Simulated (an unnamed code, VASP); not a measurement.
# BeS in two plane-wave programs, part 2 of 2

Wanted: the spread between two codes on one cell, functional and k mesh.

VASP 6.6.1 and the unnamed code.

So far. Step 2 (unnamed code: single point, PBE): The run ends at a pressure of 1.55 GPa. Step 3 (VASP: single point, PBE): The run ends at a pressure of 1.57 GPa.

The database entry behind the starting cell differs from later determinations by our own check (0.1 to 0.3 % short, probably kX units), so it need not match the best structure at ambient conditions.

## 7. Side by side

What differs besides the data sets and the points named for the pairs above, as far as they apply: VASP's response is taken on the typed mesh, the unnamed code refines its own for the field response alone. Total energies have different zeros and are not compared.

The two programs side by side:

```tsv
quantity	unnamed code	VASP	difference
ε∞ xx	5.27	5.28	-0.12 %
ε∞ yy	5.27	5.28	-0.12 %
ε∞ zz	5.27	5.28	-0.12 %
Born charge of S1 (mean of the diagonal) (e)	-1.60	-1.60	0.00
Born charge of Be2 (mean of the diagonal) (e)	1.60	1.60	0.00
```

## 8. The unnamed code: single point, LDA

A single point gives forces, pressure and levels at one fixed geometry, so differences don't come from the geometry; what else differs is listed under the comparison.

Input file input.yaml:

```yaml
crystal:
  lattice:
    - [0.0, 2.425, 2.425]
    - [2.425, 0.0, 2.425]
    - [2.425, 2.425, 0.0]
  atoms:
    - { symbol: S, position: [0.75, 0.75, 0.75] }
    - { symbol: Be, position: [0.0, 0.0, 0.0] }
hamiltonian:
  xc: lda
  pseudopotentials: { kind: paw }
kpoints:
  mp_grid: { grid: [12, 12, 12] }
scf:
  occupations: { method: gaussian, width: 0.05 }
  n_extra_bands: 4
output:
  forces: true
  stress: true
  eigenvalues: true
  write_density: true
  write_potential: true
  elf: true
  volumetric_format: npy
```

Started as:

```bash
$ dft run input.yaml --threads 2 --pin off --max-ram 4608MiB --backend cpu --events-out ev --progress --plain --runs-dir out
```

Numbers of over 12 decimals in the logs are rounded to 6 here.

The log of the run:

```text
[...]
Crystal: 2 atoms, lattice volume = 28.521 Å³
Basis set: ecut = 420 eV, 537 PW (Γ)
Bands: 8, of which v1, the nominal top of the filled ones, is band 4 counted from 1 (3 counted from 0)
Symmetry: 24 space group operations
[...]
k-points: 72 of 1728 (time reversal used)
[...]
Free energy (F): -960.009515 eV
[...]
Internal energy: -960.009515 eV  (E = F + TS)
E sigma→0 (E₀):  -960.009515 eV
Fermi energy:    6.613647 eV
[...]
--- Stress (GPa, compression-positive) ---
       -3.204719       0.000000       0.000000
        0.000000      -3.204719       0.000000
       -0.000000       0.000000      -3.204719
  P = ⅓ Tr σ = -3.2047 GPa (-32.047 kbar)
--- Band table (eV; the first three rows and the last of 72) ---
[...]
[key lines of the parts left out:]
SCF converged after 6 iterations
```

Elapsed: 0.72 s, on 2 threads of AMD EPYC 9R14 (Zen 4), shared host; peak memory 0.35 GiB; 1.3 s of CPU time.

The run ends at a pressure of -3.20 GPa.

## 9. VASP: single point, LDA

The same cell, functional (in two slightly different forms), mesh and smearing now go to VASP, with its own data sets and cutoff.

Input file INCAR:

```
SYSTEM = BeS
PREC = Accurate
ENCUT = 400
EDIFF = 1E-07
NELM = 100
ISMEAR = 0
SIGMA = 0.05
LREAL = .FALSE.
ALGO = Normal
GGA = CA
NBANDS = 20
LWAVE = .FALSE.
LCHARG = .FALSE.
KPAR = 4
LOPTICS = .TRUE.
NEDOS = 2000
CSHIFT = 0.15
```

Input file POSCAR:

```
BeS
1.0
    0.0000000000      2.4250000000      2.4250000000
    2.4250000000      0.0000000000      2.4250000000
    2.4250000000      2.4250000000      0.0000000000
S Be
1 1
Direct
    0.7500000000      0.7500000000      0.7500000000
    0.0000000000      0.0000000000      0.0000000000
```

Input file KPOINTS:

```
Automatic mesh
0
Gamma
12 12 12
0 0 0
```

The projector-augmented-wave data sets are S and Be (PBE family, release 64).

Started as:

```bash
$ mpirun -np 4 vasp_std
```

The log of the run:

```text
[banner, memory and clock lines left out]
running    4 mpi-ranks, on    1 nodes
[...]
|                                                                             |
|               ----> ADVICE to this user running VASP <----                  |
|                                                                             |
|     You enforced a specific xc type in the INCAR file but a different       |
|     [... a line on the potential file left out ...]
|     I HOPE YOU KNOW WHAT YOU ARE DOING!                                     |
|                                                                             |

 LDA part: xc-table for (Slater(with rela. corr.)+CA(PZ))
 , standard interpolation
 POSCAR, INCAR and KPOINTS ok, starting setup
[...]
entering main loop
       N       E                     dE             d eps       ncg     rms          rms(c)
DAV:   1     0.159526489963E+02    0.15953E+02   -0.30635E+03  2888   0.283E+02
DAV:   2    -0.105521930163E+02   -0.26505E+02   -0.25426E+02  3816   0.765E+01
DAV:   3    -0.113773849232E+02   -0.82519E+00   -0.82174E+00  3596   0.118E+01
DAV:   4    -0.113803301902E+02   -0.29453E-02   -0.29450E-02  3476   0.811E-01
[...]
DAV:  10    -0.111534934174E+02    0.62947E-05   -0.10844E-05  3556   0.964E-03    0.346E-02
DAV:  11    -0.111534947150E+02   -0.12976E-05   -0.10741E-06  3248   0.368E-03    0.546E-03
DAV:  12    -0.111534947014E+02    0.13629E-07   -0.45929E-08  2624   0.901E-04
   1 F= -.11153495E+02 E0= -.11153495E+02  d E =-.104924E-10
 optical routines
 imaginary and real dielectric function
 recalculating local potential from charge density
 direction            1
 direction            2
 direction            3
```

OUTCAR, selected parts (step 9):

```text
  Total       -0.4856853     -0.4856853     -0.4856853     -0.0000000      0.0000000     -0.0000000
  in kB      -27.2835127    -27.2835127    -27.2835127     -0.0000000      0.0000000     -0.0000000
  external PRESSURE =     -27.2835127 kB  Pullay stress =       0.0000000 kB

 POSITION                                       TOTAL-FORCE (eV/Angst)
 -----------------------------------------------------------------------------------
      3.63750      3.63750      3.63750         0.000000      0.000000     -0.000000
      0.00000      0.00000      0.00000        -0.000000     -0.000000      0.000000
 -----------------------------------------------------------------------------------
    total drift:                               -0.000000     -0.000000     -0.000000

  FREE ENERGIE OF THE ION-ELECTRON SYSTEM (eV)
  ---------------------------------------------------
  free  energy   TOTEN  =       -11.1534947014 eV

  energy  without entropy=      -11.1534947013  energy(sigma->0) =      -11.15349470

[... 1 part as in an earlier step ...]

[... 2 further parts left out ...]
[key lines of the parts left out:]
E-fermi :   4.2175
```

## 10. Differences

What differs besides the data sets and the points named for the pairs above, as far as they apply: the two LDA forms differ slightly; the unnamed code makes its cores anew for this functional, VASP keeps those of its PBE data sets. Total energies have different zeros and are not compared.

The two programs side by side:

```tsv
quantity	unnamed code	VASP	difference
pressure (GPa)	-3.20	-2.73	-0.48
gap on the k mesh (eV)	2.898	2.909	-0.011
```

## 11. What came out

```yaml
difference_in_gap_on_the_k_mesh_single_point_pbe: -2.2e-4 eV
difference_in_eps_infinity_xx_dielectric_response_pbe: -0.12 %
difference_in_gap_on_the_k_mesh_single_point_lda: -0.011 eV
```

The difference in gap on the k mesh is -0.011 eV (single point, LDA), within the 0.08 eV picked in this series as the mark of a large difference. Differences of this kind measure data sets and numerical settings, not the functional's error against experiment.

[Lines on the potential files, build, host, timing and source positions are cut from VASP's logs without a mark.]

[Logs are printed without paths, hosts, clocks, repeated set-up lines and the standing remarks that a program may print on its own settings, such as how far it seeks lower states.]

[Hosts, paths, dates, database ids (printed as entryN), source tags and the programs' standing remarks are cut or masked in the printed files.]
